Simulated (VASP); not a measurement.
# InAu (R-3m) in VASP: notebook

Runs on InAu. Level: PBEsol. Tasks: single point.

Everything below comes from runs of VASP 6.6.1. Logs are shortened: lines on timing, memory, paths and dates and some standing lists are left out, and cuts for length are marked.

### Step 1. The cell of the first run

Symmetry: R-3m, No. 166, trigonal system. Conventional cell: a = 2.996 Å, b = 2.996 Å, c = 13.463 Å, α = 90.00°, β = 90.00°, γ = 120.00°. Around In (site symmetry -3m) lie 6 Au at 2.83 Å and 6 In at 3.00 Å. Around Au (site symmetry -3m) lie 6 In at 2.83 Å and 6 Au at 3.00 Å.

The cell comes from a database or a generator and needn't be the stable form of this composition.

### Step 2. Single point, PBEsol (Pt replaced by Au, lengths x 1.000, strained and moved within the space group)

INCAR

```
SYSTEM = InAu
PREC = Accurate
ENCUT = 520
EDIFF = 1E-6
ISMEAR = 0
SIGMA = 0.1
LREAL = .False.
LASPH = .True.
NELM = 100
ALGO = Normal
ISIF = 2
LWAVE = .False.
LCHARG = .False.
GGA = PS
NBANDS = 19
```

KPOINTS

```
regular mesh
0
Gamma
  9 9 9
  0 0 0
```

POSCAR

```
InAu
1.0
    1.4981146708      0.8649369084      4.4875386222
   -1.4981146708      0.8649369084      4.4875386222
    0.0000000000     -1.7298738169      4.4875386222
In Au
1 1
Direct
    0.5000000000      0.5000000000      0.5000000000
    0.0000000000      0.0000000000      0.0000000000
```

Potentials or basis: VASP PAW PBE potentials, release 64 (In_d, Au).

Command:

```console
> cat potpaw_PBE.64/In_d/POTCAR potpaw_PBE.64/Au/POTCAR > POTCAR
> mpirun -np 1 vasp_std > vasp.out
```

OUTCAR:

```text
SYSTEM = InAu
   PREC = Accurate
   ENCUT = 520
   EDIFF = 1E-6
   ISMEAR = 0
   LREAL = .False.
   LASPH = .True.
   NELM = 100
   ISIF = 2
   GGA = PS

 ion  position               nearest neighbor table
   1  0.500  0.500  0.500-   2 2.83   2 2.83   2 2.83   2 2.83   2 2.83   2 2.83
   2  0.000  0.000  0.000-   1 2.83   1 2.83   1 2.83   1 2.83   1 2.83   1 2.83

  LATTYP: Found a trigonal (rhomboedric) cell.
 ALAT       =     4.8094143415
 COS(alpha) =     0.8059401365

  Lattice vectors:

 A1 = (   1.4981146708,   0.8649369084,   4.4875386222)
 A2 = (  -1.4981146708,   0.8649369084,   4.4875386222)
 A3 = (   0.0000000000,  -1.7298738169,   4.4875386222)

Analysis of symmetry for initial positions (statically):
=====================================================================
 Subroutine PRICEL returns:
 Original cell was already a primitive cell.

 Routine SETGRP: Setting up the symmetry group for a
 trigonal (rhombohedral) supercell.

 Subroutine GETGRP returns: Found 12 space group operations
 (whereof 12 operations were pure point group operations)
 out of a pool of 12 trial point group operations.

The static configuration has the point symmetry D_3d.

Analysis of symmetry for dynamics (positions and initial velocities):
=====================================================================
 Subroutine PRICEL returns:
 Original cell was already a primitive cell.

 Routine SETGRP: Setting up the symmetry group for a
 trigonal (rhombohedral) supercell.

 Subroutine GETGRP returns: Found 12 space group operations
 (whereof 12 operations were pure point group operations)
 out of a pool of 12 trial point group operations.

The dynamic configuration has the point symmetry D_3d.

 Subroutine INISYM returns: Found 12 space group operations
 (whereof 12 operations are pure point group operations),
 and found     1 'primitive' translations

----------------------------------------------------------------------------------------

                                     Primitive cell

  volume of cell :      34.8890

  direct lattice vectors                    reciprocal lattice vectors
     1.498114671  0.864936908  4.487538622     0.333752823  0.192692282  0.074279769
    -1.498114671  0.864936908  4.487538622    -0.333752823  0.192692282  0.074279769
     0.000000000 -1.729873817  4.487538622     0.000000000 -0.385384564  0.074279769

  length of vectors
     4.809414341  4.809414341  4.809414341     0.392477702  0.392477702  0.392477702

  position of ions in fractional coordinates (direct lattice)
     0.500000000  0.500000000  0.500000000
     0.000000000  0.000000000  0.000000000

  ion indices of the primitive-cell ions
   primitive index   ion index
                 1           1
                 2           2

----------------------------------------------------------------------------------------

 KPOINTS: regular mesh

Automatic generation of k-mesh.
 Grid dimensions read from file:
 generate k-points for:    9    9    9

 Generating k-lattice:

  Cartesian coordinates                     Fractional coordinates (reciprocal lattice)
     0.037083647  0.021410254  0.008253308     0.111111111  0.000000000  0.000000000
    -0.037083647  0.021410254  0.008253308     0.000000000  0.111111111  0.000000000
     0.000000000 -0.042820507  0.008253308    -0.000000000 -0.000000000  0.111111111

  Length of vectors
     0.043608634  0.043608634  0.043608634

  Shift w.r.t. Gamma in fractional coordinates (k-lattice)
     0.000000000  0.000000000  0.000000000

 Subroutine IBZKPT returns following result:
 ===========================================

 Found     85 irreducible k-points:

 Following reciprocal coordinates:
            Coordinates               Weight
  0.000000  0.000000  0.000000      1.000000
  0.111111  0.000000 -0.000000      6.000000
  0.222222  0.000000 -0.000000      6.000000
  0.333333 -0.000000 -0.000000      6.000000
  0.444444  0.000000 -0.000000      6.000000
  0.111111  0.111111 -0.000000      6.000000
[... 16 lines left out ...]
 -0.333333  0.333333  0.000000      6.000000
  0.444444  0.444444 -0.000000      6.000000
 [... further k-points ...]
   k-points           NKPTS =     85   k-points in BZ     NKDIM =     85   number of bands    NBANDS=     19
   number of dos      NEDOS =    301   number of ions     NIONS =      2
   total plane-waves  NPLWV =  46656
   dimension x,y,z NGX =    36 NGY =   36 NGZ =   36
   dimension x,y,z NGXF=    72 NGYF=   72 NGZF=   72
   ions per type =               1   1
   NGX,Y,Z   is equivalent  to a cutoff of  12.44, 12.44, 12.44 a.u.
   NGXF,Y,Z  is equivalent  to a cutoff of  24.89, 24.89, 24.89 a.u.
 SYSTEM =  InAu
   PREC   = accura    normal or accurate (medium, high low for compatibility)
   ISTART =      0    job   : 0-new  1-cont  2-samecut
   ICHARG =      2    charge: 1-file 2-atom 10-const
   ISPIN  =      1    spin polarized calculation?
   LNONCOLLINEAR =      F non collinear calculations
   LSORBIT =      F    spin-orbit coupling
   LASPH  =      T    aspherical Exc in radial PAW
   ENCUT  =  520.0 eV  38.22 Ry    6.18 a.u.   8.94  8.94  8.94*2*pi/ulx,y,z
   NELM   =    100;   NELMIN=  2; NELMDL= -5     # of ELM steps
   EDIFF  = 0.1E-05   stopping-criterion for ELM
   LREAL  =      F    real-space projection
   EDIFFG = 0.1E-04   stopping-criterion for IOM
   NSW    =      0    number of steps for IOM
   IBRION =     -1    ionic relax: 0-MD 1-quasi-New 2-CG
   NFREE  =      0    steps in history (QN), initial steepest desc. (CG)
   ISIF   =      2    stress and relaxation
   ISYM   =      2    0-nonsym 1-usesym 2-fastsym
   POTIM  = 0.5000    time-step for ionic-motion
   TEBEG  =    0.0;   TEEND  =   0.0 temperature during run
   PSTRESS=    0.0 pullay stress
   NELECT =      24.0000    total number of electrons
   NUPDOWN=      -1.0000    fix difference up-down
   EMIN   =  10.00;   EMAX   =-10.00  energy-range for DOS
   EFERMI =   0.00;   METHOD = LEGACY
   ISMEAR =     0;   SIGMA  =   0.10  broadening in eV -4-tet -1-fermi 0-gaus
   EFERMI_NEDOS =   21; number of points for ismear=-14 and -15
   IALGO  =     38    algorithm
   IMIX   =      4    mixing-type and parameters
     AMIX     =   0.40;   BMIX     =  1.00
     AMIX_MAG =   1.60;   BMIX_MAG =  1.00
  volume/ion in A,a.u.               =      17.44       117.72
  Fermi-wavevector in a.u.,A,eV,Ry     =   1.445159  2.730954 28.415553  2.088484
  Thomas-Fermi vector in A             =   2.563372
   LORBIT       =      0    0 simple, 1 ext, 2 COOP (PROOUT), +10 PAW based schemes
   GGA     = PS    functional components
   LHFCALC =     F    Hartree Fock is set to
   AEXX    =    0.0000 exact exchange contribution
   IVDW    =     0    specifies the selected vdW correction
   LEPSILON=     F    determine dielectric tensor
   LRPA    =     F    only Hartree local field effects (RPA)
 non-spin polarized calculation
 Gauss-broadening in eV      SIGMA  =   0.10
  energy-cutoff  :      520.00
  volume of cell :       34.89
 maximum number of plane-waves:       962
   NGX = 17   NGY = 17   NGZ = 17

 number of electron      24.0000005 magnetization

 Free energy of the ion-electron system (eV)
  ---------------------------------------------------
  ext. energy  EPLUGINS =         0.00000000
  ---------------------------------------------------
  free energy    TOTEN  =        -6.77762249 eV

  energy without entropy =       -6.77202965  energy(sigma->0) =       -6.77482607

 E-fermi :  11.3160     XC(G=0): -12.6164

 val. band max:       11.3057583899   @ k =  -0.3333  -0.4444   0.1111
 cond. band min:      11.3286418131   @ k =  -0.3333   0.1111   0.0000
 fundamental gap:      0.0228834232
 Fermi energy:        11.3159610222

 k-point     1 :       0.0000    0.0000    0.0000
  band No.  band energies     occupation
      1      -4.0446      2.00000
      2      -3.8778      2.00000
      3      -3.8778      2.00000
      4      -3.4547      2.00000
      5      -3.4547      2.00000
      6      -0.4960      2.00000
[... 11 lines left out ...]
     18      26.8815      0.00000
     19      26.8815      0.00000

 k-point     2 :       0.1111    0.0000   -0.0000
  band No.  band energies     occupation
      1      -3.9963      2.00000
      2      -3.8899      2.00000
      3      -3.8025      2.00000
      4      -3.5106      2.00000
      5      -3.4632      2.00000
      6      -0.1717      2.00000
[... 11 lines left out ...]
     18      25.3477      0.00000
     19      26.3053      0.00000

 k-point     3 :       0.2222    0.0000   -0.0000
  band No.  band energies     occupation
      1      -4.0427      2.00000
      2      -3.7614      2.00000
      3      -3.6476      2.00000
      4      -3.6078      2.00000
      5      -3.4835      2.00000
      6       0.7889      2.00000
[... 11 lines left out ...]
     18      24.7445      0.00000
     19      25.0878      0.00000

 k-point     4 :       0.3333   -0.0000   -0.0000
  band No.  band energies     occupation
      1      -4.1503      2.00000
      2      -3.7960      2.00000
      3      -3.5736      2.00000
      4      -3.5131      2.00000
      5      -3.3697      2.00000
      6       2.2809      2.00000
[... 11 lines left out ...]
     18      22.9443      0.00000
     19      24.7966      0.00000

 k-point     5 :       0.4444    0.0000   -0.0000
  band No.  band energies     occupation
      1      -4.2229      2.00000
      2      -3.8886      2.00000
      3      -3.5280      2.00000
      4      -3.4545      2.00000
      5      -3.2124      2.00000
      6       3.7384      2.00000
[... 11 lines left out ...]
     18      21.7339      0.00000
     19      21.9477      0.00000
[... 334 lines left out ...]
      2      -3.9139      2.00000
      3      -3.5889      2.00000
      4      -3.5642      2.00000
      5      -3.3100      2.00000
      6       3.4586      2.00000
[... 11 lines left out ...]
     18      24.7188      0.00000
     19      25.0797      0.00000

 k-point    22 :      -0.4444    0.3333    0.0000
  band No.  band energies     occupation
      1      -3.9716      2.00000
      2      -3.8754      2.00000
      3      -3.6764      2.00000
      4      -3.5643      2.00000
      5      -3.4035      2.00000
      6       4.3386      2.00000
[... 11 lines left out ...]
     18      21.9547      0.00000
     19      26.4901      0.00000

 k-point    23 :      -0.3333    0.3333    0.0000
  band No.  band energies     occupation
      1      -3.8306      2.00000
      2      -3.7724      2.00000
      3      -3.6702      2.00000
      4      -3.6610      2.00000
      5      -3.5199      2.00000
      6       5.0041      2.00000
[... 11 lines left out ...]
     18      22.9102      0.00000
     19      25.6612      0.00000

 k-point    24 :       0.4444    0.4444   -0.0000
  band No.  band energies     occupation
      1      -4.2567      2.00000
      2      -3.9851      2.00000
      3      -3.5672      2.00000
      4      -3.5054      2.00000
      5      -3.2130      2.00000
      6       3.7475      2.00000
[... 11 lines left out ...]
     18      23.7513      0.00000
     19      25.5961      0.00000

 [... further k-points ...]
[... 5 lines left out ...]
  --------------------------------------------------------------------------------------
  -------------------------------------------------------------------------------------
  Total        4.2186647      4.2186647      2.7387871      0.0000000     -0.0000000     -0.0000000
  in kB      193.7299006    193.7299006    125.7708271      0.0000000     -0.0000000     -0.0000000
  external PRESSURE =     171.0768761 kB  Pullay stress =       0.0000000 kB

 VOLUME and BASIS-vectors are now :
 -----------------------------------------------------------------------------
  energy-cutoff  :      520.00
  volume of cell :       34.89
      direct lattice vectors                 reciprocal lattice vectors
     1.498114671  0.864936908  4.487538622     0.333752823  0.192692282  0.074279769
    -1.498114671  0.864936908  4.487538622    -0.333752823  0.192692282  0.074279769
     0.000000000 -1.729873817  4.487538622     0.000000000 -0.385384564  0.074279769

 POSITION                                       TOTAL-FORCE (eV/Angst)
 -----------------------------------------------------------------------------------
      0.00000     -0.00000      6.73131        -0.000000      0.000000     -0.000000
      0.00000      0.00000      0.00000         0.000000      0.000000      0.000000
 -----------------------------------------------------------------------------------
    total drift:                                0.000000     -0.000000      0.000000

  FREE ENERGIE OF THE ION-ELECTRON SYSTEM (eV)
  ---------------------------------------------------
  free  energy   TOTEN  =        -6.7776224894 eV

  energy  without entropy=       -6.7720296455  energy(sigma->0) =       -6.77482607
```

It took 72 s on 1 thread of Intel Xeon Platinum 8259CL at 2.50GHz (Skylake/Cascade Lake), shared host; peak memory 0.24 GiB.

What came out:

```
Free energy            : -6.7776 eV
Pressure               : 17.1 GPa
Band gap on the k mesh : none (metal or under the smearing width)
```

Stress tensor (GPa, compression positive):
```
19.37  0.00  0.00
 0.00 19.37  0.00
 0.00  0.00 12.58
```

Levels at points of the mesh, in eV from the Fermi level:
| k point | band 8 | band 9 | band 10 | band 11 | band 12 | band 13 | band 14 | band 15 | band 16 | band 17 |
| --- | --- | --- | --- | --- | --- | --- | --- | --- | --- | --- |
| (0.00, 0.00, 0.00) | -5.05 | -5.05 | -4.06 | -4.06 | -3.05 | 0.49 | 11.47 | 11.66 | 11.66 | 12.74 |

Caveat: so large a pressure means that the cell lies far from this level's equilibrium, or that cutoff or potentials fall short; the potentials were made for another functional, which shifts forces and pressure.

[end of part 1 of 2]
